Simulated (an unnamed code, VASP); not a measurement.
# Cross-check of CuF2 (CuF2 monolayer) between VASP and the unnamed code, part 2 of 2

Wanted: the spread between two codes on one cell, functional and k mesh. The cell is taken from a series of runs on this material, whose earlier steps may have relaxed, scaled, displaced or heated it; both programs get it as it stands.

VASP 6.6.1 and the unnamed code.

So far: The structure; the unnamed code: single point, r2SCAN, DFT+U.

## 3. VASP: single point, r2SCAN, DFT+U

Level of this step: r2SCAN, DFT+U (Cu d 3.9 eV), spin-polarised from an antiferromagnetic start; plane waves and PAW (Cu, F) (VASP).

The same cell, functional, mesh and smearing now go to VASP, with its own data sets.

Lines of VASP's logs that name or quote its potential files are left out.

INCAR reads:

```
SYSTEM = CuF2
PREC = Accurate
ENCUT = 580
EDIFF = 1E-06
NELM = 200
ISMEAR = -1
SIGMA = 0.03
LREAL = .FALSE.
ALGO = Normal
METAGGA = R2SCAN
LASPH = .TRUE.
NBANDS = 34
ISPIN = 2
MAGMOM = 0.75 -0.75 -0 0 -0 0
LDAU = .TRUE.
LDAUTYPE = 2
LDAUL = 2 -1
LDAUU = 3.9 0
LDAUJ = 0 0
LDAUPRINT = 1
LMAXMIX = 4
LORBIT = 11
LWAVE = .FALSE.
LCHARG = .FALSE.
ISIF = 2
GGA_COMPAT = .FALSE.
LMIXTAU = .TRUE.
KPAR = 2
```

POSCAR reads:

```
CuF2
1.0
    3.5088301200      3.7327980000      0.0000000000
    0.0000000000      7.4655960000      0.0000000000
    0.0000000000      0.0000000000     15.0000000000
Cu F
2 4
Direct
    0.0000000000      0.0000000000      0.5000000000
    0.0000000000      0.5000000000      0.5000000000
    0.5000000000      0.7500000000      0.5000000000
    0.5000000000      0.2500000000      0.5000000000
    0.0000000000      0.2500000000      0.5000000000
    0.0000000000      0.7500000000      0.5000000000
```

KPOINTS reads:

```
Automatic mesh
0
Gamma
7 7 1
0 0 0
```

PAW data sets: Cu and F (PBE family, release 64).

Command:

```console
> mpirun -np 2 vasp_std
```

Numbers of over 12 decimals in the logs are rounded to 6 here.

Output:

```text
[banner, memory and clock lines left out]
running    2 mpi-ranks, on    1 nodes
 distrk:  each k-point on    1 cores,    2 groups
 distr:  one band on    1 cores,    1 groups

 POSCAR found type information on POSCAR CuF
 POSCAR found :  2 types and       6 ions
|                                                                             |
|               ----> ADVICE to this user running VASP <----                  |
|                                                                             |
|     You enforced a specific xc type in the INCAR file but a different       |
|     [... a line on the potential file left out ...]
|     I HOPE YOU KNOW WHAT YOU ARE DOING!                                     |
|                                                                             |

 LDA part: xc-table for (None), standard interpolation
 POSCAR, INCAR and KPOINTS ok, starting setup
 FFT: planning ... GRIDC
 FFT: planning ... GRID_SOFT
 FFT: planning ... GRID
 WAVECAR not read
 entering main loop
       N       E                     dE             d eps       ncg     rms          rms(c)
DAV:   1     0.567660562459E+03    0.56766E+03   -0.20555E+04  2176   0.133E+03
DAV:   2     0.602276982809E+02   -0.50743E+03   -0.44789E+03  2736   0.332E+02
DAV:   3    -0.532006275240E+02   -0.11343E+03   -0.11191E+03  2782   0.189E+02
DAV:   4    -0.584072782622E+02   -0.52067E+01   -0.51960E+01  2844   0.535E+01
DAV:   5    -0.585010021670E+02   -0.93724E-01   -0.93666E-01  2912   0.650E+00    0.146E+01
DAV:   6    -0.484845155056E+02    0.10016E+02   -0.31792E+01  2968   0.114E+02    0.495E+00
DAV:   7    -0.436826892508E+02    0.48018E+01   -0.58328E+00  3332   0.314E+01    0.355E+00
DAV:   8    -0.457063388083E+02   -0.20236E+01   -0.80401E-01  3134   0.250E+01    0.219E+00
DAV:   9    -0.428585459006E+02    0.28478E+01   -0.83164E-01  3254   0.161E+01    0.114E+00
DAV:  10    -0.427282908099E+02    0.13026E+00   -0.17081E-01  3384   0.581E+00    0.494E-01
DAV:  11    -0.425739904734E+02    0.15430E+00   -0.58672E-02  2502   0.230E+00    0.190E-01
DAV:  12    -0.423278976582E+02    0.24609E+00   -0.28758E-02  2874   0.187E+00    0.117E-01
DAV:  13    -0.420279382292E+02    0.29996E+00   -0.65053E-02  2334   0.239E+00    0.105E-01
DAV:  14    -0.420128184697E+02    0.15120E-01   -0.97952E-02  2252   0.262E+00    0.148E-01
[...]
DAV:  30    -0.420158958912E+02   -0.21208E-03   -0.34823E-05  2184   0.531E-02    0.194E-03
DAV:  31    -0.420158863093E+02    0.95819E-05   -0.36368E-06  2028   0.208E-02    0.187E-03
DAV:  32    -0.420158806948E+02    0.56145E-05   -0.35758E-06  1946   0.208E-02    0.199E-03
DAV:  33    -0.420158750671E+02    0.56277E-05   -0.16127E-05  2398   0.385E-02    0.180E-03
DAV:  34    -0.420158882379E+02   -0.13171E-04   -0.28616E-06  1956   0.195E-02    0.148E-03
DAV:  35    -0.420158997369E+02   -0.11499E-04   -0.27245E-06  1948   0.180E-02    0.738E-04
DAV:  36    -0.420159084038E+02   -0.86669E-05   -0.36841E-06  1948   0.215E-02    0.369E-04
DAV:  37    -0.420159087690E+02   -0.36521E-06   -0.26351E-06  1948   0.181E-02
   1 F= -.42015909E+02 E0= -.42015909E+02  d E =-.401758E-11  mag=     0.0000
```

From OUTCAR (step 3):

```text
ion  position               nearest neighbor table
   1  0.000  0.000  0.500-   3 1.75   4 1.75   6 1.87   5 1.87
   2  0.000  0.500  0.500-   4 1.75   3 1.75   6 1.87   5 1.87
   3  0.500  0.750  0.500-   2 1.75   1 1.75
   4  0.500  0.250  0.500-   1 1.75   2 1.75
   5  0.000  0.250  0.500-   1 1.87   2 1.87
   6  0.000  0.750  0.500-   1 1.87   2 1.87

  LATTYP: Found a base centered orthorhombic cell.
 ALAT       =     7.0176602400
 B/A-ratio  =     1.0638297872
 C/A-ratio  =     2.1374645519

 Subroutine GETGRP returns: Found  8 space group operations
 (whereof  8 operations were pure point group operations)

The static configuration has the point symmetry D_2h.

 Found     16 irreducible k-points:

   k-points           NKPTS =     16   k-points in BZ     NKDIM =     16   number of bands    NBANDS=     34

   dimension x,y,z NGX =    40 NGY =   60 NGZ =  120
   dimension x,y,z NGXF=    80 NGYF=  120 NGZF=  240

   ENCUT  =  580.0 eV  42.63 Ry    6.53 a.u.  10.06 14.66 29.46*2*pi/ulx,y,z

   NELECT =      50.0000    total number of electrons

 k-points in reciprocal lattice and weights: Automatic mesh
   0.00000000  0.00000000  0.00000000       0.020
   0.14285714  0.00000000  0.00000000       0.041
   0.28571429  0.00000000  0.00000000       0.041
   0.42857143  0.00000000  0.00000000       0.041
  -0.00000000  0.14285714  0.00000000       0.082
   0.28571429  0.14285714  0.00000000       0.082
   0.42857143  0.14285714  0.00000000       0.082
  -0.42857143  0.14285714  0.00000000       0.041
  -0.00000000  0.28571429  0.00000000       0.082
[...]
-0.42857143  0.42857143  0.00000000       0.082
  -0.28571429  0.42857143  0.00000000       0.041

atom =   1  type =  1  l = 2

 onsite density matrix

spin component  1

  0.9920 -0.0000  0.0000  0.0000  0.0000
 -0.0000  0.9804  0.0000 -0.0000 -0.0000
  0.0000  0.0000  0.9664  0.0000 -0.0031
  0.0000 -0.0000  0.0000  0.9850 -0.0000
  0.0000 -0.0000 -0.0031 -0.0000  1.0406

spin component  2

  0.9917  0.0000  0.0000  0.0000 -0.0000
  0.0000  0.9788 -0.0000 -0.0000  0.0000
  0.0000 -0.0000  0.9563  0.0000  0.0202
  0.0000 -0.0000  0.0000  0.9837  0.0000
 -0.0000  0.0000  0.0202  0.0000  0.2606

 occupancies and eigenvectors

  o =  0.2600  v =  0.0000  0.0000  0.0000  0.0000  0.0000  0.0000  0.0000 -0.0290  0.0000  0.9996      0.0000  0.0000  0.0000  0.0000  0.0000  0.0000  0.0000  0.0000  0.0000  0.0000
  o =  0.9569  v =  0.0000  0.0000  0.0000  0.0000  0.0000  0.0000  0.0000 -0.9996 -0.0000 -0.0290      0.0000  0.0000  0.0000  0.0000  0.0000  0.0000  0.0000  0.0000  0.0000  0.0000
  o =  0.9663  v =  0.0000  0.0000  0.9992  0.0000  0.0410  0.0000  0.0000  0.0000  0.0000  0.0000      0.0000  0.0000  0.0000  0.0000  0.0000  0.0000  0.0000  0.0000  0.0000  0.0000
  o =  0.9788  v =  0.0000  0.0000  0.0000  0.0000  0.0000  0.0000 -1.0000 -0.0000  0.0000  0.0000      0.0000  0.0000  0.0000  0.0000  0.0000  0.0000  0.0000  0.0000  0.0000  0.0000
  o =  0.9804  v =  0.0000  1.0000 -0.0000  0.0000  0.0000  0.0000  0.0000  0.0000  0.0000  0.0000      0.0000  0.0000  0.0000  0.0000  0.0000  0.0000  0.0000  0.0000  0.0000  0.0000
  o =  0.9837  v =  0.0000  0.0000  0.0000  0.0000  0.0000  0.0000  0.0000 -0.0000  1.0000 -0.0000      0.0000  0.0000  0.0000  0.0000  0.0000  0.0000  0.0000  0.0000  0.0000  0.0000
  o =  0.9850  v =  0.0000 -0.0000 -0.0000  1.0000 -0.0000  0.0000  0.0000  0.0000  0.0000  0.0000      0.0000  0.0000  0.0000  0.0000  0.0000  0.0000  0.0000  0.0000  0.0000  0.0000
  o =  0.9917  v =  0.0000  0.0000  0.0000  0.0000  0.0000  1.0000  0.0000  0.0000  0.0000  0.0000      0.0000  0.0000  0.0000  0.0000  0.0000  0.0000  0.0000  0.0000  0.0000  0.0000
  o =  0.9920  v =  1.0000  0.0000  0.0000  0.0000  0.0000  0.0000  0.0000  0.0000  0.0000  0.0000      0.0000  0.0000  0.0000  0.0000  0.0000  0.0000  0.0000  0.0000  0.0000  0.0000
  o =  1.0408  v =  0.0000  0.0000  0.0410  0.0000 -0.9992  0.0000  0.0000  0.0000  0.0000  0.0000      0.0000  0.0000  0.0000  0.0000  0.0000  0.0000  0.0000  0.0000  0.0000  0.0000

atom =   2  type =  1  l = 2

 onsite density matrix

spin component  1

  0.9917  0.0000  0.0000  0.0000  0.0000
  0.0000  0.9788 -0.0000 -0.0000 -0.0000
  0.0000 -0.0000  0.9563  0.0000  0.0202
  0.0000 -0.0000  0.0000  0.9837  0.0000
  0.0000 -0.0000  0.0202  0.0000  0.2606

spin component  2

  0.9920  0.0000  0.0000 -0.0000 -0.0000
  0.0000  0.9804  0.0000 -0.0000 -0.0000
  0.0000  0.0000  0.9664 -0.0000 -0.0031
 -0.0000 -0.0000 -0.0000  0.9850  0.0000
 -0.0000 -0.0000 -0.0031  0.0000  1.0406

 occupancies and eigenvectors

  o =  0.2600  v =  0.0000 -0.0000  0.0290  0.0000 -0.9996  0.0000  0.0000  0.0000  0.0000  0.0000      0.0000  0.0000  0.0000  0.0000  0.0000  0.0000  0.0000  0.0000  0.0000  0.0000
  o =  0.9569  v =  0.0000  0.0000 -0.9996 -0.0000 -0.0290  0.0000  0.0000  0.0000  0.0000  0.0000      0.0000  0.0000  0.0000  0.0000  0.0000  0.0000  0.0000  0.0000  0.0000  0.0000
  o =  0.9663  v =  0.0000  0.0000  0.0000  0.0000  0.0000  0.0000  0.0000  0.9992  0.0000  0.0410      0.0000  0.0000  0.0000  0.0000  0.0000  0.0000  0.0000  0.0000  0.0000  0.0000
  o =  0.9788  v =  0.0000  1.0000  0.0000 -0.0000 -0.0000  0.0000  0.0000  0.0000  0.0000  0.0000      0.0000  0.0000  0.0000  0.0000  0.0000  0.0000  0.0000  0.0000  0.0000  0.0000
  o =  0.9804  v =  0.0000  0.0000  0.0000  0.0000  0.0000  0.0000  1.0000 -0.0000 -0.0000 -0.0000      0.0000  0.0000  0.0000  0.0000  0.0000  0.0000  0.0000  0.0000  0.0000  0.0000
  o =  0.9837  v =  0.0000  0.0000 -0.0000  1.0000  0.0000  0.0000  0.0000  0.0000  0.0000  0.0000      0.0000  0.0000  0.0000  0.0000  0.0000  0.0000  0.0000  0.0000  0.0000  0.0000
  o =  0.9850  v =  0.0000  0.0000  0.0000  0.0000  0.0000  0.0000 -0.0000  0.0000 -1.0000  0.0000      0.0000  0.0000  0.0000  0.0000  0.0000  0.0000  0.0000  0.0000  0.0000  0.0000
  o =  0.9917  v =  1.0000  0.0000  0.0000  0.0000  0.0000  0.0000  0.0000  0.0000  0.0000  0.0000      0.0000  0.0000  0.0000  0.0000  0.0000  0.0000  0.0000  0.0000  0.0000  0.0000
  o =  0.9920  v =  0.0000  0.0000  0.0000  0.0000  0.0000  1.0000  0.0000  0.0000  0.0000  0.0000      0.0000  0.0000  0.0000  0.0000  0.0000  0.0000  0.0000  0.0000  0.0000  0.0000
  o =  1.0408  v =  0.0000  0.0000  0.0000  0.0000  0.0000  0.0000 -0.0000  0.0410 -0.0000 -0.9992      0.0000  0.0000  0.0000  0.0000  0.0000  0.0000  0.0000  0.0000  0.0000  0.0000

 average (electrostatic) potential at core
       1 -81.1149       2 -81.1149       3 -87.9110       4 -87.9110       5 -87.1535
       6 -87.1535

 E-fermi :  -5.7211

 spin component 1
 k-point     1 :       0.0000    0.0000    0.0000
  band No.  band energies     occupation
    ...
     21      -7.3484      1.00000
     22      -7.1700      1.00000
     23      -6.7681      1.00000
     24      -6.7110      1.00000
     25      -6.6868      1.00000
     26      -1.5170      0.00000
     27      -0.2707      0.00000
     28       1.1023      0.00000
     29       1.5253      0.00000
     30       3.0774      0.00000
    ...

 k-point     2 :       0.1429    0.0000    0.0000
  band No.  band energies     occupation
    ...
     21      -7.2706      1.00000
     22      -6.9787      1.00000
     23      -6.9232      1.00000
     24      -6.8854      1.00000
     25      -6.7161      1.00000
     26      -1.6974      0.00000
     27       0.1135      0.00000
     28       1.3070      0.00000
     29       1.7879      0.00000
     30       3.2131      0.00000
    ...

 k-point     3 :       0.2857    0.0000    0.0000
  band No.  band energies     occupation
    ...
     21      -7.2043      1.00000
     22      -7.0917      1.00000
     23      -6.8964      1.00000
     24      -6.7694      1.00000
     25      -6.7273      1.00000
     26      -2.1246      0.00000
     27       1.1146      0.00000
     28       1.8981      0.00000
     29       2.5675      0.00000
     30       2.9285      0.00000
    ...

 k-point     4 :       0.4286    0.0000    0.0000
  band No.  band energies     occupation
    ...
     21      -6.9637      1.00000
     22      -6.8425      1.00000
     23      -6.8026      1.00000
     24      -6.7493      1.00000
     25      -6.7361      1.00000
     26      -2.4614      0.00000
     27       2.4153      0.00000
     28       2.4651      0.00000
     29       2.7232      0.00000
     30       2.7876      0.00000
    ...

 k-point     5 :      -0.0000    0.1429    0.0000
  band No.  band energies     occupation
    ...
     21      -7.1956      1.00000
     22      -7.0786      1.00000
     23      -6.8357      1.00000
     24      -6.7763      1.00000
     25      -6.7302      1.00000
     26      -1.6064      0.00000
     27      -0.0993      0.00000
     28       1.1988      0.00000
     29       1.6482      0.00000
     30       3.1712      0.00000
    ...

 k-point     6 :       0.2857    0.1429    0.0000
  band No.  band energies     occupation
    ...
     21      -7.3693      1.00000
     22      -7.1529      1.00000
     23      -6.9689      1.00000
     24      -6.7568      1.00000
     25      -6.7379      1.00000
     26      -1.9080      0.00000
     27       0.6133      0.00000
     28       1.6005      0.00000
     29       2.1706      0.00000
     30       2.9957      0.00000
    ...

  Total       12.9263803      0.9766879     -0.1744912      0.0000000      0.0000000      0.0000000
  in kB       52.7071370      3.9824313     -0.7114855      0.0000000      0.0000000      0.0000000
  external PRESSURE =      18.6593609 kB  Pullay stress =       0.0000000 kB

  energy-cutoff  :      580.00
  volume of cell :      392.93
      direct lattice vectors                 reciprocal lattice vectors
     3.508830120  3.732798000  0.000000000     0.284995274  0.000000000  0.000000000
     0.000000000  7.465596000  0.000000000    -0.142497637  0.133947779  0.000000000
     0.000000000  0.000000000 15.000000000     0.000000000  0.000000000  0.066666667

 POSITION                                       TOTAL-FORCE (eV/Angst)
 -----------------------------------------------------------------------------------
      0.00000      0.00000      7.50000         0.000000     -0.000000     -0.000000
      0.00000      3.73280      7.50000         0.000000     -0.000000     -0.000000
      1.75442      7.46560      7.50000        -0.000000      0.000000      0.000000
      1.75442      3.73280      7.50000        -0.000000     -0.000000      0.000000
      0.00000      1.86640      7.50000        -0.000000      0.000000     -0.000000
      0.00000      5.59920      7.50000        -0.000000     -0.000000     -0.000000
 -----------------------------------------------------------------------------------
    total drift:                               -0.000000      0.000000      0.000000

  FREE ENERGIE OF THE ION-ELECTRON SYSTEM (eV)
  ---------------------------------------------------
  free  energy   TOTEN  =       -42.0159087690 eV

  energy  without entropy=      -42.0159087690  energy(sigma->0) =      -42.01590877

 total charge
# of ion       s       p       d       tot
------------------------------------------
    1        0.362   0.450   9.114   9.926
    2        0.362   0.450   9.114   9.926
    3        1.733   4.450   0.000   6.183
    4        1.733   4.450   0.000   6.183
    5        1.732   4.406   0.000   6.137
    6        1.732   4.406   0.000   6.137
--------------------------------------------------
tot          7.654  18.611  18.227  44.493

 magnetization (x)
# of ion       s       p       d       tot
------------------------------------------
    1       -0.012  -0.008   0.794   0.774
    2        0.012   0.008  -0.794  -0.774
    3        0.000   0.000   0.000   0.000
    4        0.000   0.000   0.000   0.000
    5        0.000   0.000   0.000   0.000
    6        0.000   0.000   0.000   0.000
--------------------------------------------------
tot          0.000   0.000   0.000   0.000

[... 1 further part left out ...]
```

The magnetic state follows from one typed start and may not be the lowest.

## 4. Comparison

Known differences besides the potentials themselves: VASP starts from the moments at which the unnamed code ended; U acts on the PAW sphere in VASP and on atomic orbitals in the unnamed code, so only states and trends compare; VASP keeps PBE cores, the unnamed code makes them for the functional; the data sets hold 66 valence electrons in the unnamed code (on its default PAW (the set named soft_2) files) and 50 in VASP; the cutoff is 500 eV in the unnamed code and 580 eV in VASP; site moments are counted in spheres of each program's own size. Total energies have different zeros and are not compared.

The two programs side by side:

```
              quantity  unnamed  VASP  difference
gap on the k mesh (eV)   3.693  3.983      -0.290
    moment on Cu1 (μB)    0.75   0.77       -0.02
    moment on Cu2 (μB)   -0.75  -0.77       +0.02
```

A gap on the mesh is an upper bound, since the band edges may lie between its points. Where the cell holds vacuum, a pressure given here is an average over it and none of the material.

## 5. Summary of results

* difference in gap on the k mesh (single point, r2SCAN, DFT+U): -0.29 eV

In words: The difference in gap on the k mesh is -0.29 eV (single point, r2SCAN, DFT+U). The data sets hold unlike numbers of valence electrons (66 in the unnamed code and 50 in VASP), so part of the differences may come from the potentials. What causes the difference of the single point, r2SCAN, DFT+U pair stays open here. How closely two codes agree says nothing of how well the functional describes the real material.

[Lines on the potential files, build, host, timing and source positions are cut from VASP's logs without a mark.]

[Logs are printed without paths, hosts, clocks, repeated set-up lines and the standing remarks that a program may print on its own settings, such as how far it seeks lower states.]

[Hosts, paths, dates, database ids (printed as entryN), source tags and the programs' standing remarks are cut or masked in the printed files.]

[VASP runs that did not converge can be left out without a line of their own.]
